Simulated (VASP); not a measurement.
# K3CO (Imma) in VASP: single point with PBEsol

Aim: the single point of K3CO with PBEsol.

Everything below comes from runs of VASP 6.6.1. Logs are shortened: lines on timing, memory, paths and dates and some standing lists are left out, and cuts for length are marked.

## Step 1: The cell of the first run

Symmetry: Imma, No. 74, orthorhombic system. The conventional cell has a = 7.238 Å, b = 10.236 Å, c = 7.238 Å, α = 90.00°, β = 90.00°, γ = 90.00°. K (site symmetry 2) has 2 O at 2.58 Å and 2 C at 3.40 Å and 8 K at 3.62 to 3.67 Å within 3.7 Å. K (site symmetry mm2) has 2 O at 2.60 Å and 1 C at 3.17 Å within 3.4 Å. C (site symmetry mm2) has 12 K at 3.17 to 4.07 Å within 4.2 Å. Within 3.4 Å of O (site symmetry 2/m) lie 6 K at 2.58 to 2.60 Å.

## Step 2: Single point, PBEsol, collinear spin (atoms displaced along a vibrational mode)

Contents of INCAR:

```
SYSTEM = K3CO
PREC     = Accurate       ! precision mode
ENCUT    = 520            ! plane-wave cutoff, eV
EDIFF    = 1E-6           ! SCF threshold, eV
ISMEAR   = 0              ! smearing method
SIGMA    = 0.02           ! smearing width, eV
LREAL    = .FALSE.        ! projectors in reciprocal space
LASPH    = .TRUE.         ! aspherical terms in the spheres
NELM     = 150            ! most SCF steps
ALGO     = Normal         ! electronic algorithm
ISIF     = 2              ! what is computed and relaxed
LWAVE    = .FALSE.        ! write WAVECAR
LCHARG   = .FALSE.        ! write CHGCAR
ISPIN    = 2              ! spin polarisation
MAGMOM   = 0 0 0 0 0 0 2.64 -2.64 0 0 ! initial moments
LORBIT   = 11             ! projections on sites
GGA      = PS             ! functional
NBANDS   = 52             ! bands
KPAR     = 4
```

Contents of KPOINTS:

```
Automatic mesh
0
G
  6 6 6
  0 0 0
```

Contents of POSCAR:

```
K3CO
1.0
    5.1179378756      5.1179378756      0.0000000000
    5.1179378756      0.0000000000      5.1179378756
    5.1179378756      0.0000000000     -5.1179378756
K C O
6 2 2
Direct
   -0.0000002117      0.2810865488      0.7810865488
   -0.0000002117      0.7189136629      0.2189136629
    0.5000000000      0.7810863371      0.7810865488
    0.5000000000      0.2189134512      0.2189136629
   -0.0621726743      0.2500000000      0.3121726743
    0.0621730977      0.7500000000      0.6878269023
    0.5000000000      0.2500000000      0.7500000000
    0.5000000000      0.7500000000      0.2500000000
    0.0000000000      0.0000000000      0.0000000000
    0.0000000000      0.5000000000      0.5000000000
```

Potentials or basis: VASP PAW PBE potentials, release 64 (K_sv, C, O).

Run with:

```
$ cat potpaw_PBE.64/K_sv/POTCAR potpaw_PBE.64/C/POTCAR potpaw_PBE.64/O/POTCAR > POTCAR
$ mpirun -np 4 vasp_std > vasp.out
```

OUTCAR:

```text
SYSTEM = K3CO
   PREC = Accurate
   ENCUT = 520
   EDIFF = 1E-6
   ISMEAR = 0
   LREAL = .FALSE.
   LASPH = .TRUE.
   NELM = 150
   ISIF = 2
   ISPIN = 2
   LORBIT = 11
   GGA = PS

 ion  position               nearest neighbor table
   1  1.000  0.281  0.781-   9 2.58  10 2.58   3 3.62   3 3.62   5 3.66   6 3.66   5 3.66   6 3.66
                             4 3.67   4 3.67
   2  1.000  0.719  0.219-   9 2.58  10 2.58   4 3.62   4 3.62   5 3.66   6 3.66   5 3.66   6 3.66
                             3 3.67   3 3.67
   3  0.500  0.781  0.781-  10 2.58   9 2.58   1 3.62   1 3.62   5 3.66   6 3.66   5 3.66   6 3.66
                             2 3.67   2 3.67
   4  0.500  0.219  0.219-   9 2.58  10 2.58   2 3.62   2 3.62   5 3.66   6 3.66   5 3.66   6 3.66
                             1 3.67   1 3.67
   5  0.938  0.250  0.312-   9 2.60  10 2.60   2 3.66   4 3.66   3 3.66   1 3.66   1 3.66   3 3.66
                             4 3.66   2 3.66
   6  0.062  0.750  0.688-   9 2.60  10 2.60   3 3.66   1 3.66   2 3.66   4 3.66   1 3.66   2 3.66
                             4 3.66   3 3.66
   7  0.500  0.250  0.750-
   8  0.500  0.750  0.250-
   9  0.000  0.000  0.000-   1 2.58   2 2.58   3 2.58   4 2.58   5 2.60   6 2.60
  10  0.000  0.500  0.500-   1 2.58   2 2.58   4 2.58   3 2.58   5 2.60   6 2.60

  LATTYP: Found a face centered cubic cell.
 ALAT       =    10.2358757512

  Lattice vectors:

 A1 = (   5.1179378756,   5.1179378756,   0.0000000000)
 A2 = (   5.1179378756,   0.0000000000,  -5.1179378756)
 A3 = (   0.0000000000,   5.1179378756,  -5.1179378756)

Analysis of symmetry for initial positions (statically):
=====================================================================
 Subroutine PRICEL returns:
 Original cell was already a primitive cell.

 Routine SETGRP: Setting up the symmetry group for a
 face centered cubic supercell.

 Subroutine GETGRP returns: Found  8 space group operations
 (whereof  4 operations were pure point group operations)
 out of a pool of 48 trial point group operations.

The static configuration has the point symmetry C_2h.
 The point group associated with its full space group is D_2h.

Analysis of symmetry for dynamics (positions and initial velocities):
=====================================================================
 Subroutine PRICEL returns:
 Original cell was already a primitive cell.

 Routine SETGRP: Setting up the symmetry group for a
 face centered cubic supercell.

 Subroutine GETGRP returns: Found  8 space group operations
 (whereof  4 operations were pure point group operations)
 out of a pool of 48 trial point group operations.

The dynamic configuration has the point symmetry C_2h.
 The point group associated with its full space group is D_2h.

Analysis of structural, dynamic, and magnetic symmetry:
=====================================================================
 Subroutine PRICEL returns:
 Original cell was already a primitive cell.

 Routine SETGRP: Setting up the symmetry group for a
 face centered cubic supercell.

 Subroutine GETGRP returns: Found  8 space group operations
 (whereof  4 operations were pure point group operations)
 out of a pool of 48 trial point group operations.

The overall configuration has the point symmetry C_2h.
 The point group associated with its full space group is D_2h.

 Subroutine INISYM returns: Found  8 space group operations
 (whereof  4 operations are pure point group operations),
 and found     1 'primitive' translations

----------------------------------------------------------------------------------------

                                     Primitive cell

  volume of cell :     268.1112

  direct lattice vectors                    reciprocal lattice vectors
     5.117937876  5.117937876  0.000000000     0.000000000  0.195391195  0.000000000
     5.117937876  0.000000000  5.117937876     0.097695598 -0.097695598  0.097695598
     5.117937876  0.000000000 -5.117937876     0.097695598 -0.097695598 -0.097695598

  length of vectors
     7.237857155  7.237857155  7.237857155     0.195391195  0.169213739  0.169213739

  position of ions in fractional coordinates (direct lattice)
     0.999999788  0.281086549  0.781086549
     0.999999788  0.718913663  0.218913663
     0.500000000  0.781086337  0.781086549
     0.500000000  0.218913451  0.218913663
     0.937827326  0.250000000  0.312172674
     0.062173098  0.750000000  0.687826902
     0.500000000  0.250000000  0.750000000
     0.500000000  0.750000000  0.250000000
     0.000000000  0.000000000  0.000000000
     0.000000000  0.500000000  0.500000000
[... 41 lines left out ...]
            Coordinates               Weight
  0.000000  0.000000  0.000000      1.000000
  0.166667  0.000000  0.000000      4.000000
  0.166667  0.166667  0.166667      2.000000
  0.333333  0.000000  0.000000      4.000000
  0.333333  0.333333  0.333333      2.000000
  0.500000  0.000000  0.000000      2.000000
[... 16 lines left out ...]
  0.500000  0.333333  0.000000      8.000000
  0.166667  0.166667  0.500000      4.000000
 [... further k-points ...]
   k-points           NKPTS =     46   k-points in BZ     NKDIM =     46   number of bands    NBANDS=     52
   number of dos      NEDOS =    301   number of ions     NIONS =     10
   total plane-waves  NPLWV = 157464
   dimension x,y,z NGX =    54 NGY =   54 NGZ =   54
   dimension x,y,z NGXF=   108 NGYF=  108 NGZF=  108
   ions per type =               6   2   2
   NGX,Y,Z   is equivalent  to a cutoff of  12.40, 12.40, 12.40 a.u.
   NGXF,Y,Z  is equivalent  to a cutoff of  24.81, 24.81, 24.81 a.u.
 SYSTEM =  K3CO
   PREC   = accura    normal or accurate (medium, high low for compatibility)
   ISTART =      0    job   : 0-new  1-cont  2-samecut
   ICHARG =      2    charge: 1-file 2-atom 10-const
   ISPIN  =      2    spin polarized calculation?
   LNONCOLLINEAR =      F non collinear calculations
   LSORBIT =      F    spin-orbit coupling
   LASPH  =      T    aspherical Exc in radial PAW
   ENCUT  =  520.0 eV  38.22 Ry    6.18 a.u.  13.46 13.46 13.46*2*pi/ulx,y,z
   NELM   =    150;   NELMIN=  2; NELMDL= -5     # of ELM steps
   EDIFF  = 0.1E-05   stopping-criterion for ELM
   LREAL  =      F    real-space projection
   EDIFFG = 0.1E-04   stopping-criterion for IOM
   NSW    =      0    number of steps for IOM
   IBRION =     -1    ionic relax: 0-MD 1-quasi-New 2-CG
   NFREE  =      0    steps in history (QN), initial steepest desc. (CG)
   ISIF   =      2    stress and relaxation
   ISYM   =      2    0-nonsym 1-usesym 2-fastsym
   POTIM  = 0.5000    time-step for ionic-motion
   TEBEG  =    0.0;   TEEND  =   0.0 temperature during run
   PSTRESS=    0.0 pullay stress
   NELECT =      74.0000    total number of electrons
   NUPDOWN=      -1.0000    fix difference up-down
   EMIN   =  10.00;   EMAX   =-10.00  energy-range for DOS
   EFERMI =   0.00;   METHOD = LEGACY
   ISMEAR =     0;   SIGMA  =   0.02  broadening in eV -4-tet -1-fermi 0-gaus
   EFERMI_NEDOS =   21; number of points for ismear=-14 and -15
   IALGO  =     38    algorithm
   IMIX   =      4    mixing-type and parameters
     AMIX     =   0.40;   BMIX     =  1.00
     AMIX_MAG =   1.60;   BMIX_MAG =  1.00
  volume/ion in A,a.u.               =      26.81       180.93
  Fermi-wavevector in a.u.,A,eV,Ry     =   1.065893  2.014246 15.457967  1.136129
  Thomas-Fermi vector in A             =   2.201460
   LORBIT       =     11    0 simple, 1 ext, 2 COOP (PROOUT), +10 PAW based schemes
   GGA     = PS    functional components
   LHFCALC =     F    Hartree Fock is set to
   AEXX    =    0.0000 exact exchange contribution
   IVDW    =     0    specifies the selected vdW correction
   LEPSILON=     F    determine dielectric tensor
   LRPA    =     F    only Hartree local field effects (RPA)
 spin polarized calculation
 Gauss-broadening in eV      SIGMA  =   0.02
  energy-cutoff  :      520.00
  volume of cell :      268.11
 maximum number of plane-waves:      7243
 NGX is ok and might be reduce to    54
   NGX = 27   NGY = 27   NGZ = 27

 number of electron      74.0000000 magnetization       0.0000000

 number of electron      74.0000013 magnetization      -0.0000000

 Free energy of the ion-electron system (eV)
  ---------------------------------------------------
  ext. energy  EPLUGINS =         0.00000000
  ---------------------------------------------------
  free energy    TOTEN  =       -33.09143045 eV

  energy without entropy =      -33.09143045  energy(sigma->0) =      -33.09143045

 E-fermi :   0.3087     XC(G=0):  -7.6755

 val. band max:        0.1827104932   @ k =   0.0000   0.0000   0.0000
 cond. band min:       0.9363196677   @ k =   0.5000   0.0000   0.0000
 fundamental gap:      0.7536091746
 Fermi energy:         0.3086639495

 spin component 1

 k-point     1 :       0.0000    0.0000    0.0000
  band No.  band energies     occupation
      1     -29.5531      1.00000
      2     -29.5010      1.00000
      3     -29.4669      1.00000
      4     -29.4613      1.00000
      5     -29.4556      1.00000
      6     -29.4315      1.00000
[... 1237 lines left out ...]
     48       5.6529      0.00000
     49       5.7960      0.00000

 [... further k-points ...]

 spin component 2

 k-point     1 :       0.0000    0.0000    0.0000
  band No.  band energies     occupation
      1     -29.5531      1.00000
      2     -29.5010      1.00000
      3     -29.4669      1.00000
      4     -29.4613      1.00000
      5     -29.4556      1.00000
      6     -29.4315      1.00000
[... 1237 lines left out ...]
     48       5.6529      0.00000
     49       5.7960      0.00000

 [... further k-points ...]

 [bands above 49 left out]

------------------------ aborting loop because EDIFF is reached ----------------------------------------

  FORCE on cell =-STRESS in cart. coord.  units (eV):
  Direction    XX          YY          ZZ          XY          YZ          ZX
  --------------------------------------------------------------------------------------
  -------------------------------------------------------------------------------------
  Total       -0.7356147     -0.3292358     -0.3292358      0.0000000      0.0299924     -0.0000000
  in kB       -4.3958815     -1.9674448     -1.9674448      0.0000000      0.1792285     -0.0000000
  external PRESSURE =      -2.7769237 kB  Pullay stress =       0.0000000 kB

 VOLUME and BASIS-vectors are now :
 -----------------------------------------------------------------------------
  energy-cutoff  :      520.00
  volume of cell :      268.11
      direct lattice vectors                 reciprocal lattice vectors
     5.117937876  5.117937876  0.000000000     0.000000000  0.195391195  0.000000000
     5.117937876  0.000000000  5.117937876     0.097695598 -0.097695598  0.097695598
     5.117937876  0.000000000 -5.117937876     0.097695598 -0.097695598 -0.097695598

 POSITION                                       TOTAL-FORCE (eV/Angst)
 -----------------------------------------------------------------------------------
     10.55407      5.11794     -2.55897         0.107840      0.000000      0.000000
      9.91768      5.11794      2.55897        -0.107840      0.000000      0.000000
     10.55407      2.55897     -0.00000         0.107840      0.000000      0.000000
      4.79974      2.55897     -0.00000        -0.107840      0.000000      0.000000
      7.67691      4.79974     -0.31820         0.000000     -0.072032     -0.072032
      7.67691      0.31820      0.31820         0.000000      0.072032      0.072032
      7.67691      2.55897     -2.55897         0.000000     -0.025471     -0.025471
      7.67691      2.55897      2.55897        -0.000000      0.025471      0.025471
      0.00000      0.00000      0.00000         0.000000      0.000000      0.000000
      5.11794      0.00000      0.00000         0.000000      0.000000      0.000000
 -----------------------------------------------------------------------------------
    total drift:                                0.000000      0.000042      0.000042

  FREE ENERGIE OF THE ION-ELECTRON SYSTEM (eV)
  ---------------------------------------------------
  free  energy   TOTEN  =       -33.0914304531 eV

  energy  without entropy=      -33.0914304531  energy(sigma->0) =      -33.09143045

 total charge

# of ion       s       p       d       tot
------------------------------------------
    1        1.966   5.569   0.048   7.583
    2        1.966   5.569   0.048   7.583
    3        1.966   5.569   0.048   7.583
    4        1.966   5.569   0.048   7.583
    5        1.966   5.568   0.047   7.581
    6        1.966   5.568   0.047   7.581
    7        0.956   1.123   0.000   2.078
    8        0.956   1.123   0.000   2.078
    9        1.552   3.346   0.000   4.898
   10        1.552   3.346   0.000   4.898
--------------------------------------------------
tot         16.812  42.351   0.284  59.447

 magnetization (x)

# of ion       s       p       d       tot
------------------------------------------
    1        0.000   0.000   0.000   0.000
    2        0.000   0.000   0.000   0.000
    3        0.000   0.000   0.000   0.000
    4        0.000   0.000   0.000   0.000
    5        0.001   0.002   0.002   0.004
    6       -0.001  -0.002  -0.002  -0.004
    7        0.040   1.100   0.000   1.141
    8       -0.040  -1.100   0.000  -1.141
    9        0.000   0.000   0.000   0.000
   10        0.000   0.000   0.000   0.000
--------------------------------------------------
tot          0.000   0.000   0.000   0.000
```

It took 7.5 min on 4 MPI ranks of Intel Xeon Platinum 8488C (Sapphire Rapids), shared host; peak memory 1.1 GiB.

Results:

- Free energy: -33.0914 eV
- Pressure: -0.3 GPa
- Largest force: 0.108 eV/Å
- Band gap on the k mesh: 0.75 eV (least direct gap 0.85 eV)
- Net moment: 0.00 μB per cell
- Site moments: K +0.00, -0.00 (each value once); C +1.14, -1.14; O +0.00 μB
- Valence electrons inside the program's atomic spheres: K 7.58; C 2.08; O 4.90

Forces in eV/Å, atoms in the order of the input:
```
K    0.108  0.000  0.000
K   -0.108  0.000  0.000
K    0.108  0.000  0.000
K   -0.108  0.000  0.000
K    0.000 -0.072 -0.072
K    0.000  0.072  0.072
C    0.000 -0.025 -0.025
C    0.000  0.025  0.025
O    0.000  0.000  0.000
O    0.000  0.000  0.000
```

Levels at points of the mesh, in eV from the valence-band top:
Spin up:
| k point | band 35 | band 36 | band 37 | band 38 | band 39 | band 40 |
| --- | --- | --- | --- | --- | --- | --- |
| (0.00, 0.00, 0.00) | -0.06 | -0.03 | 0.00 | 1.30 | 1.31 | 1.32 |
| (0.50, 0.00, 0.00) | -0.18 | -0.14 | -0.10 | 0.75 | 1.08 | 1.09 |
| (0.50, 0.50, 0.50) | -0.23 | -0.11 | -0.08 | 0.78 | 1.06 | 1.07 |
| (0.00, 0.50, 0.00) | -0.49 | -0.48 | -0.47 | 0.76 | 1.13 | 1.15 |
| (0.50, 0.50, 0.00) | -0.49 | -0.48 | -0.47 | 0.76 | 1.12 | 1.14 |
Spin down:
```tsv
k point	band 34	band 35	band 36	band 37	band 38	band 39	band 40	band 41
(0.00, 0.00, 0.00)	-0.98	-0.06	-0.03	0.00	1.30	1.31	1.32	1.76
(0.50, 0.00, 0.00)	-0.80	-0.18	-0.14	-0.10	0.75	1.08	1.09	3.32
(0.50, 0.50, 0.50)	-0.79	-0.23	-0.11	-0.08	0.78	1.06	1.07	3.37
(0.00, 0.50, 0.00)	-0.52	-0.49	-0.48	-0.47	0.76	1.13	1.15	3.58
(0.50, 0.50, 0.00)	-0.53	-0.49	-0.48	-0.47	0.76	1.12	1.14	3.48
```

Caveat: the cell differs from its parent crystal (atoms displaced along a vibrational mode); the PAW data sets were made with another functional, which shifts forces and pressure a little. A k mesh can miss the band edges.
